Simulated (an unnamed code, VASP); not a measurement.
# GaSb: VASP beside the unnamed code

Aim: how closely do two programs agree when they are given the same cell, functional and k mesh? The cell is taken from a series of runs on this material, whose earlier steps may have relaxed, scaled, displaced or heated it; both programs get it as it stands.

Method: plane waves, with VASP 6.6.1 beside it; r2SCAN, in the unnamed code.

## (1) Starting point

Symmetry: F-43m, No. 216, cubic system. Conventional cell: a = 6.118 Å, b = 6.118 Å, c = 6.118 Å, α = 90.00°, β = 90.00°, γ = 90.00°. Nearest to Ga lie 4 Sb at 2.65 Å. Sb has 4 Ga at 2.65 Å nearest. Farther neighbours are not listed.

## (2) VASP: single point, r2SCAN

With cell and atoms fixed, the geometry can't cause a difference; cores, projectors, grids and the points listed under the comparison can.

Lines of VASP's logs that name or quote its potential files are left out.

Contents of INCAR:

```
SYSTEM = GaSb
PREC = Accurate
ENCUT = 440
EDIFF = 1E-06
NELM = 120
ISMEAR = 0
SIGMA = 0.02
LREAL = .FALSE.
ALGO = Normal
METAGGA = R2SCAN
LASPH = .TRUE.
NBANDS = 15
LORBIT = 11
LWAVE = .FALSE.
LCHARG = .FALSE.
ISIF = 2
GGA_COMPAT = .FALSE.
EFERMI = MIDGAP
LMIXTAU = .TRUE.
```

Contents of POSCAR:

```
GaSb
1.0
    0.0000000000      3.0590000000      3.0590000000
    3.0590000000      0.0000000000      3.0590000000
    3.0590000000      3.0590000000      0.0000000000
Ga Sb
1 1
Direct
    0.0000000000      0.0000000000      0.0000000000
    0.2500000000      0.2500000000      0.2500000000
```

Contents of KPOINTS:

```
Automatic mesh
0
Gamma
6 6 6
0 0 0
```

Potentials, in the order of the species: Ga_d and Sb (PBE family, release 64).

Command:

```bash
$ mpirun -np 1 vasp_std
```

Numbers of over 12 decimals in the logs are rounded to 6 here.

Log:

```text
[banner, memory and clock lines left out]
running    1 mpi-ranks, on    1 nodes
 distrk:  each k-point on    1 cores,    1 groups
 distr:  one band on    1 cores,    1 groups

 POSCAR found type information on POSCAR GaSb
 POSCAR found :  2 types and       2 ions
|                                                                             |
|               ----> ADVICE to this user running VASP <----                  |
|                                                                             |
|     You enforced a specific xc type in the INCAR file but a different       |
|     [... a line on the potential file left out ...]
|     I HOPE YOU KNOW WHAT YOU ARE DOING!                                     |
|                                                                             |

 LDA part: xc-table for (None), standard interpolation
 POSCAR, INCAR and KPOINTS ok, starting setup
 FFT: planning ... GRIDC
 FFT: planning ... GRID_SOFT
 FFT: planning ... GRID
 WAVECAR not read
 entering main loop
       N       E                     dE             d eps       ncg     rms          rms(c)
DAV:   1     0.463880741094E+02    0.46388E+02   -0.84166E+03   488   0.136E+03
DAV:   2    -0.336477907207E+02   -0.80036E+02   -0.77542E+02   543   0.291E+02
DAV:   3    -0.393084808710E+02   -0.56607E+01   -0.56467E+01   550   0.664E+01
DAV:   4    -0.394041865166E+02   -0.95706E-01   -0.95692E-01   642   0.961E+00
DAV:   5    -0.394065373687E+02   -0.23509E-02   -0.23508E-02   565   0.131E+00    0.294E+00
DAV:   6    -0.375339359457E+02    0.18726E+01   -0.38807E-01   522   0.990E+00    0.203E+00
DAV:   7    -0.376536450656E+02   -0.11971E+00   -0.35119E-01   536   0.703E+00    0.622E-01
DAV:   8    -0.375611240675E+02    0.92521E-01   -0.22979E-01   487   0.482E+00    0.192E-01
DAV:   9    -0.375713229485E+02   -0.10199E-01   -0.12559E-02   571   0.955E-01    0.232E-01
DAV:  10    -0.375721090520E+02   -0.78610E-03   -0.35945E-03   529   0.590E-01    0.490E-01
DAV:  11    -0.375769331547E+02   -0.48241E-02   -0.19211E-02   529   0.104E+00    0.594E-02
DAV:  12    -0.375744804774E+02    0.24527E-02   -0.19178E-03   578   0.348E-01    0.671E-02
DAV:  13    -0.375768057783E+02   -0.23253E-02   -0.77212E-04   515   0.240E-01    0.557E-02
DAV:  14    -0.375772681470E+02   -0.46237E-03   -0.77582E-04   501   0.207E-01    0.303E-02
DAV:  15    -0.375772960624E+02   -0.27915E-04   -0.46138E-05   635   0.650E-02    0.980E-03
DAV:  16    -0.375774060640E+02   -0.11000E-03   -0.93057E-05   501   0.719E-02    0.221E-03
DAV:  17    -0.375774138800E+02   -0.78160E-05   -0.39108E-06   634   0.249E-02    0.130E-03
DAV:  18    -0.375774114768E+02    0.24032E-05   -0.57425E-07   373   0.102E-02    0.822E-04
DAV:  19    -0.375774142695E+02   -0.27927E-05   -0.27171E-07   408   0.476E-03    0.479E-04
DAV:  20    -0.375774141067E+02    0.16279E-06   -0.74775E-08   303   0.218E-03
   1 F= -.37577414E+02 E0= -.37577414E+02  d E =-.367759E-58
```

From OUTCAR (step 2):

```text
ion  position               nearest neighbor table
   1  0.000  0.000  0.000-   2 2.65   2 2.65   2 2.65   2 2.65
   2  0.250  0.250  0.250-   1 2.65   1 2.65   1 2.65   1 2.65

  LATTYP: Found a face centered cubic cell.
 ALAT       =     6.1180000000

 Subroutine GETGRP returns: Found 24 space group operations
 (whereof 24 operations were pure point group operations)

The static configuration has the point symmetry T_d .

 Found     16 irreducible k-points:

   k-points           NKPTS =     16   k-points in BZ     NKDIM =     16   number of bands    NBANDS=     15

   dimension x,y,z NGX =    30 NGY =   30 NGZ =   30
   dimension x,y,z NGXF=    60 NGYF=   60 NGZF=   60

   ENCUT  =  440.0 eV  32.34 Ry    5.69 a.u.   7.40  7.40  7.40*2*pi/ulx,y,z

   NELECT =      18.0000    total number of electrons

 k-points in reciprocal lattice and weights: Automatic mesh
   0.00000000  0.00000000  0.00000000       0.005
   0.16666667  0.00000000  0.00000000       0.037
   0.33333333  0.00000000  0.00000000       0.037
   0.50000000  0.00000000  0.00000000       0.019
   0.16666667  0.16666667  0.00000000       0.028
   0.33333333  0.16666667  0.00000000       0.111
   0.50000000  0.16666667  0.00000000       0.111
  -0.33333333  0.16666667  0.00000000       0.111
  -0.16666667  0.16666667  0.00000000       0.056
[...]
-0.33333333  0.33333333  0.16666667       0.111
  -0.33333333  0.50000000  0.16666667       0.056

 average (electrostatic) potential at core
       1 -70.5451       2 -92.7619

 E-fermi :   4.9159

 k-point     1 :       0.0000    0.0000    0.0000
  band No.  band energies     occupation
    ...
      5     -10.7594      2.00000
      6      -7.2399      2.00000
      7       4.6913      2.00000
      8       4.6913      2.00000
      9       4.6913      2.00000
     10       5.1405      0.00000
     11       7.6692      0.00000
     12       7.6692      0.00000
     13       7.6692      0.00000
     14      11.0404      0.00000
    ...

 k-point     2 :       0.1667    0.0000    0.0000
  band No.  band energies     occupation
    ...
      5     -10.7596      2.00000
      6      -6.9420      2.00000
      7       1.9877      2.00000
      8       4.2697      2.00000
      9       4.2697      2.00000
     10       5.9931      0.00000
     11       8.2388      0.00000
     12       8.2388      0.00000
     13       9.0015      0.00000
     14      12.2734      0.00000
    ...

 k-point     3 :       0.3333    0.0000    0.0000
  band No.  band energies     occupation
    ...
      5     -10.7594      2.00000
      6      -6.1468      2.00000
      7      -0.6301      2.00000
      8       3.6972      2.00000
      9       3.6972      2.00000
     10       5.5660      0.00000
     11       8.7172      0.00000
     12       8.7172      0.00000
     13      11.5958      0.00000
     14      12.2824      0.00000
    ...

  Total        0.1343624      0.1343624      0.1343624     -0.0000000      0.0000000     -0.0000000
  in kB        3.7602778      3.7602778      3.7602778     -0.0000000      0.0000000     -0.0000000
  external PRESSURE =       3.7602778 kB  Pullay stress =       0.0000000 kB

  energy-cutoff  :      440.00
  volume of cell :       57.25
      direct lattice vectors                 reciprocal lattice vectors
     0.000000000  3.059000000  3.059000000    -0.163452109  0.163452109  0.163452109
     3.059000000  0.000000000  3.059000000     0.163452109 -0.163452109  0.163452109
     3.059000000  3.059000000  0.000000000     0.163452109  0.163452109 -0.163452109

 POSITION                                       TOTAL-FORCE (eV/Angst)
 -----------------------------------------------------------------------------------
      0.00000      0.00000      0.00000         0.000000     -0.000000     -0.000000
      1.52950      1.52950      1.52950        -0.000000      0.000000      0.000000
 -----------------------------------------------------------------------------------
    total drift:                               -0.000002     -0.000002     -0.000002

  FREE ENERGIE OF THE ION-ELECTRON SYSTEM (eV)
  ---------------------------------------------------
  free  energy   TOTEN  =       -37.5774141067 eV

  energy  without entropy=      -37.5774141067  energy(sigma->0) =      -37.57741411

 total charge
# of ion       s       p       d       tot
------------------------------------------
    1        0.870   0.771   9.965  11.607
    2        1.101   1.365   0.029   2.494
--------------------------------------------------
tot          1.971   2.136   9.994  14.101

[... 3 further parts left out ...]
```

The run ends at a pressure of 0.38 GPa.

## (3) the unnamed code: single point, r2SCAN

The unnamed code runs on its PAW soft_1 files.

The same cell, functional, mesh and smearing now go to the unnamed code, which takes its cutoff from its data sets.

Contents of input.yaml:

```yaml
crystal:
  lattice:
    - [0.0, 3.059, 3.059]
    - [3.059, 0.0, 3.059]
    - [3.059, 3.059, 0.0]
  atoms:
    - { symbol: Ga, position: [0.0, 0.0, 0.0] }
    - { symbol: Sb, position: [0.25, 0.25, 0.25] }
kpoints:
  mp_grid: { grid: [6, 6, 6] }
  band_path:
    path:
      - [[0.0, 0.0, 0.0], [0.5, 0.0, 0.5], [0.5, 0.25, 0.75], [0.375, 0.375, 0.75], [0.0, 0.0, 0.0], [0.5, 0.5, 0.5], [0.625, 0.25, 0.625], [0.5, 0.25, 0.75], [0.5, 0.5, 0.5], [0.375, 0.375, 0.75]]
      - [[0.625, 0.25, 0.625], [0.5, 0.0, 0.5]]
    npoints: 6
scf:
  occupations: { method: gaussian, width: 0.02 }
  n_extra_bands: 6
hamiltonian:
  xc: r2scan
  pseudopotentials: { kind: paw, paw: { folder: soft_1 } }
output:
  optics:
    e_range: [0, 14]
    de: 0.025
    sigma: 0.1
    nscf_kmesh: { grid: [10, 10, 10] }
    kdotp_interpolation: "on"
    bands: { spectra_wanted_up_to: 14 }
  write_bands: true
```

Command:

```bash
$ dft run input.yaml --threads 4 --pin off --max-ram 8192MiB --backend cpu --events-out ev --progress --plain --runs-dir out
```

Log:

```text
scf.n_extra_bands = 6 over 14 filled bands (N_el = 28.0): the run solves 20 bands
Engine: dft, x86_64-unknown-linux-gnu
Pseudopotentials: kind: paw
Pseudopotential: Ga, paw, valence charge 13, recommended cutoff 500 eV (meta_gga), soft_1/Ga.paw
Pseudopotential: Sb, paw, valence charge 15, recommended cutoff 500 eV (meta_gga), soft_1/Sb.paw
Functional definition: r2SCAN
  parameter k0 = 0.174
  parameter k1 = 0.065
  parameter a1 = 4.9479
  exchange = r2scan_x(k0 = k0, k1 = k1, a1 = a1)
  correlation = r2scan_c
Crystal: 2 atoms, lattice volume = 57.249 Å³
Basis set: ecut = 500 eV, 1459 PW (Γ), exchange–correlation on 128×128×128 points (64 copies of the dense FFT grid, shifted against one another)
Bands: 20, of which v1, the nominal top of the filled ones, is band 14 counted from 1 (13 counted from 0)
Symmetry: 24 space group operations
Space group: F-43m (ITA 216), of the structure as read, at distance tolerance 3.9e-5 Å
k-points: 16 of 216 (time reversal used)
Non-local potential: Ga, projectors of the file, l = 0: 2, l = 1: 2, l = 2: 3, l = 3: 1
Non-local potential: Sb, projectors of the file, l = 0: 2, l = 1: 2, l = 2: 2, l = 3: 1
PAW form: soft (Blöchl's): semilocal exchange-correlation on the pseudo side does not see the compensation charge
PAW frozen core: Ga, regenerated for the run's functional (the file was generated under x = pbe(κ = 0.804, μ = 0.219515), c = pbe(β = 0.066725))
PAW frozen core: Sb, regenerated for the run's functional (the file was generated under x = pbe(κ = 0.804, μ = 0.219515), c = pbe(β = 0.066725))
PAW one-centre angular grid: Ga, 590 points (default); XC on 160 Gauss nodes
PAW one-centre angular grid: Sb, 590 points (default); XC on 160 Gauss nodes
Initial density: superposition of atomic densities (chi_scale 0.1, normalization cell, long waves kept (reshape's long-wave potential 0.00 eV rms))
Initial wavefunctions: pseudopotential atomic-orbital guess
Functional: x = r2scan, c = r2scan; τ floored in thin density (d = 2e-4 eV/Å³)
iter 1 solved again at ethr=1.73e-3 eV; its pass at ethr=3.10e-3 eV (dr2=4.85e-1 eV) is discarded
SCF iter   1: F=—  HF=-10289.865832 eV  |F-HF|=—  |Δ(HF+E_count)|=         —  Δρ=3.70e-2  dr2=4.84e-1  dr2_τ=4.91e-3  ethr=1.73e-3  ⟨swp⟩=1.1  Hψ=2225  notcnv=0
preconditioner: auto → none  [insulator: Δε(μ)=0.161 eV  Ē_g=17.218 eV  σ=0.020 eV  W_gap=1.00  n_scr=14 (ndim 8)  ℏωp=20.8 eV  f_vac=0.007  D(μ)=0.00/eV (n_scr^D=0)  ε∞_Penn≈2.5]
SCF iter   2: F=—  HF=-10289.895786 eV  |F-HF|=—  |Δ(HF+E_count)|=   3.00e-2  Δρ=1.71e-2  dr2=8.78e-2  dr2_τ=8.98e-4  ethr=1.73e-3  ⟨swp⟩=3.1  Hψ=553  notcnv=0
SCF iter   3: F=—  HF=-10289.924426 eV  |F-HF|=—  |Δ(HF+E_count)|=   2.86e-2  Δρ=7.52e-3  dr2=2.52e-2  dr2_τ=1.52e-4  ethr=3.14e-4  ⟨swp⟩=3.1  Hψ=634  notcnv=0  defer=2
SCF iter   4: F=—  HF=-10289.912784 eV  |F-HF|=—  |Δ(HF+E_count)|=   1.16e-2  Δρ=7.10e-4  dr2=1.39e-4  dr2_τ=5.25e-6  ethr=9.01e-5  ⟨swp⟩=3.0  Hψ=661  notcnv=0  defer=8
SCF iter   5: F=—  HF=-10289.912862 eV  |F-HF|=—  |Δ(HF+E_count)|=   7.87e-5  Δρ=3.35e-4  dr2=2.28e-5  dr2_τ=4.89e-7  ethr=4.96e-7  ⟨swp⟩=2.0  Hψ=536  notcnv=0  defer=8
SCF iter   6: F=—  HF=-10289.912873 eV  |F-HF|=—  |Δ(HF+E_count)|=   1.05e-5  Δρ=3.72e-5  dr2=5.06e-7  dr2_τ=1.01e-8  ethr=8.15e-8  ⟨swp⟩=2.0  Hψ=536  notcnv=0  defer=8
SCF iter   7: F=—  HF=-10289.912877 eV  |F-HF|=—  |Δ(HF+E_count)|=   3.83e-6  Δρ=9.70e-6  dr2=2.87e-8  dr2_τ=6.13e-10  ethr=1.81e-9  ⟨swp⟩=2.0  Hψ=536  notcnv=0  defer=8
SCF iter   8: F=—  HF=-10289.912877 eV  |F-HF|=—  |Δ(HF+E_count)|=   2.82e-8  Δρ=1.63e-6  dr2=1.76e-9  dr2_τ=3.08e-11  ethr=1.02e-10  ⟨swp⟩=2.0  Hψ=536  notcnv=0  defer=8
SCF iter   9: F=—  HF=-10289.912877 eV  |F-HF|=—  |Δ(HF+E_count)|=  8.26e-10  Δρ=2.27e-7  dr2=4.08e-11  dr2_τ=4.02e-13  ethr=6.28e-12  ⟨swp⟩=2.0  Hψ=536  notcnv=0  defer=8
SCF iter  10: F=-10289.912877 eV  HF=-10289.912877 eV  |F-HF|=0.00e0  |Δ(HF+E_count)|=  2.18e-11  Δρ=1.80e-8  dr2=1.79e-13  dr2_τ=3.77e-15  ethr=1.00e-12  ⟨swp⟩=4.9  Hψ=913  notcnv=0
SCF 1 converged in 10 iterations: F = -10289.912877 eV  dr2 = 1.79e-13
  greatest PAW one-centre occupation: 0.994 electrons in one spin orbital (limit 2), on the Sb atom at site 1 (counted from 0), in its partial waves of l = 2
NSCF: frozen V_eff on 62 k-points
NSCF: frozen V_eff on 47 k-points
[...]
output.optics: what the bands over the 33 summed would add to eps1, eps2 and the energy-loss function is held between a lower and an upper bound (9 Lanczos steps). eps1, eps2 and their loss function (loss_summed_bands) are given on every row as the summed bands alone make them. Along an axis, on a row where the two bounds hold the loss function to about 1 % of the greater of itself and 0.5 % of |1/eps|, its cell (loss_completed) is given, with the completed eps1 and eps2 that it is formed of (a cell that is left empty reads nan in the table and null in the record). The two bounds hold it so along every axis on all 561 rows up to 14.000 eV. [rest of the remark cut]
SCF converged after 10 iterations
Free energy (F): -10289.912877 eV
Harris-Foulkes:  -10289.912877 eV  (|F-HF|=0.00e0)
Internal energy: -10289.912877 eV  (E = F + TS)
E sigma→0 (E₀):  -10289.912877 eV
Fermi energy:    7.875056 eV
--- Per-component energies (eV) ---
  E_band       = -276.171739
  E_kinetic    = 273.688743
  E_local      = -3381.913145  (includes V_loc(G=0)·N_el)
  E_nonlocal   = 299.717213
  E_hartree    = 1734.542354
  E_xc         = -147.121717
  E_vxc        = -151.483696  (∫ρ·V_xc dr)
  E_paw        = -6574.760257  (= ΣΔE_a)
  E_vpaw       = -793.883890  (= ΣTr[D̂ρ^β])
  E_aug_tail   = 0.000080  (compensation charges beyond the density's cutoff)
  E_vtau       = 8.618254  (kinetic-family band-sum trace: ∫τ·v_τ [+ j·A + Jᵃ·Aᵃ] dr)
  E_ewald      = -2493.919138
  E_core_change = -0.147008  (= ΣΔE_core)
  E_smearing   = -0.000000  (= −TS)
  E_closure    = 0.000000  (closes the sum)
  Σ components = -10289.912877   (vs F -10289.912877, Δ=0.00e0)
--- Band table (eV; the first three rows and the last of 16) ---
  k-point 0: bands = [... 10 lower, -4.2861, 7.6391, 7.6391, 7.6391, 8.1101, 10.6315, 10.6315, 10.6315, ... 2 higher]
  k-point 1: bands = [... 10 lower, -3.9880, 4.9461, 7.2190, 7.2190, 8.9573, 11.2019, 11.2019, 11.9636, ... 2 higher]
  k-point 2: bands = [... 10 lower, -3.1924, 2.3311, 6.6474, 6.6474, 8.5310, 11.6839, 11.6839, 14.5572, ... 2 higher]
  k-point 15: bands = [... 10 lower, -1.6456, 0.7154, 4.3340, 4.5135, 10.4831, 10.7619, 14.1582, 14.2171, ... 2 higher]
```

It took 13 s on 4 threads of Intel Xeon Platinum 8375C at 2.90GHz (Ice Lake), shared host; peak memory 0.92 GiB.

## (4) Differences

Known differences besides the potentials themselves: VASP keeps PBE cores, the unnamed code makes them for the functional; the data sets hold 28 valence electrons in the unnamed code (on its PAW soft_1 files) and 18 in VASP; the cutoff is 500 eV in the unnamed code and 440 eV in VASP. Total energies have different zeros and are not compared.

Compared:

```
              quantity  unnamed  VASP  difference
gap on the k mesh (eV)   0.471  0.449      +0.022
```

A gap on the mesh is an upper bound, since the band edges may lie between its points.

## (5) What came out

| Item | Value |
| --- | --- |
| difference in gap on the k mesh (single point, r2SCAN) | 0.022 eV |

In words: The difference in gap on the k mesh is 0.022 eV (single point, r2SCAN), within the 0.08 eV picked in this series as the mark of a large difference. The data sets hold unlike numbers of valence electrons (28 in the unnamed code and 18 in VASP), so part of the differences may come from the potentials. 1 further pair of this series is not shown here. Such differences can come from data sets, numerical settings and the points named under the comparisons, not from the functional's error against experiment.

[Lines on the potential files, build, host, timing and source positions are cut from VASP's logs without a mark.]

[Logs are printed without paths, hosts, clocks, repeated set-up lines and the standing remarks that a program may print on its own settings, such as how far it seeks lower states.]

[Hosts, paths, dates, database ids (printed as entryN), source tags and the programs' standing remarks are cut or masked in the printed files.]

[VASP runs that did not converge can be left out without a line of their own.]
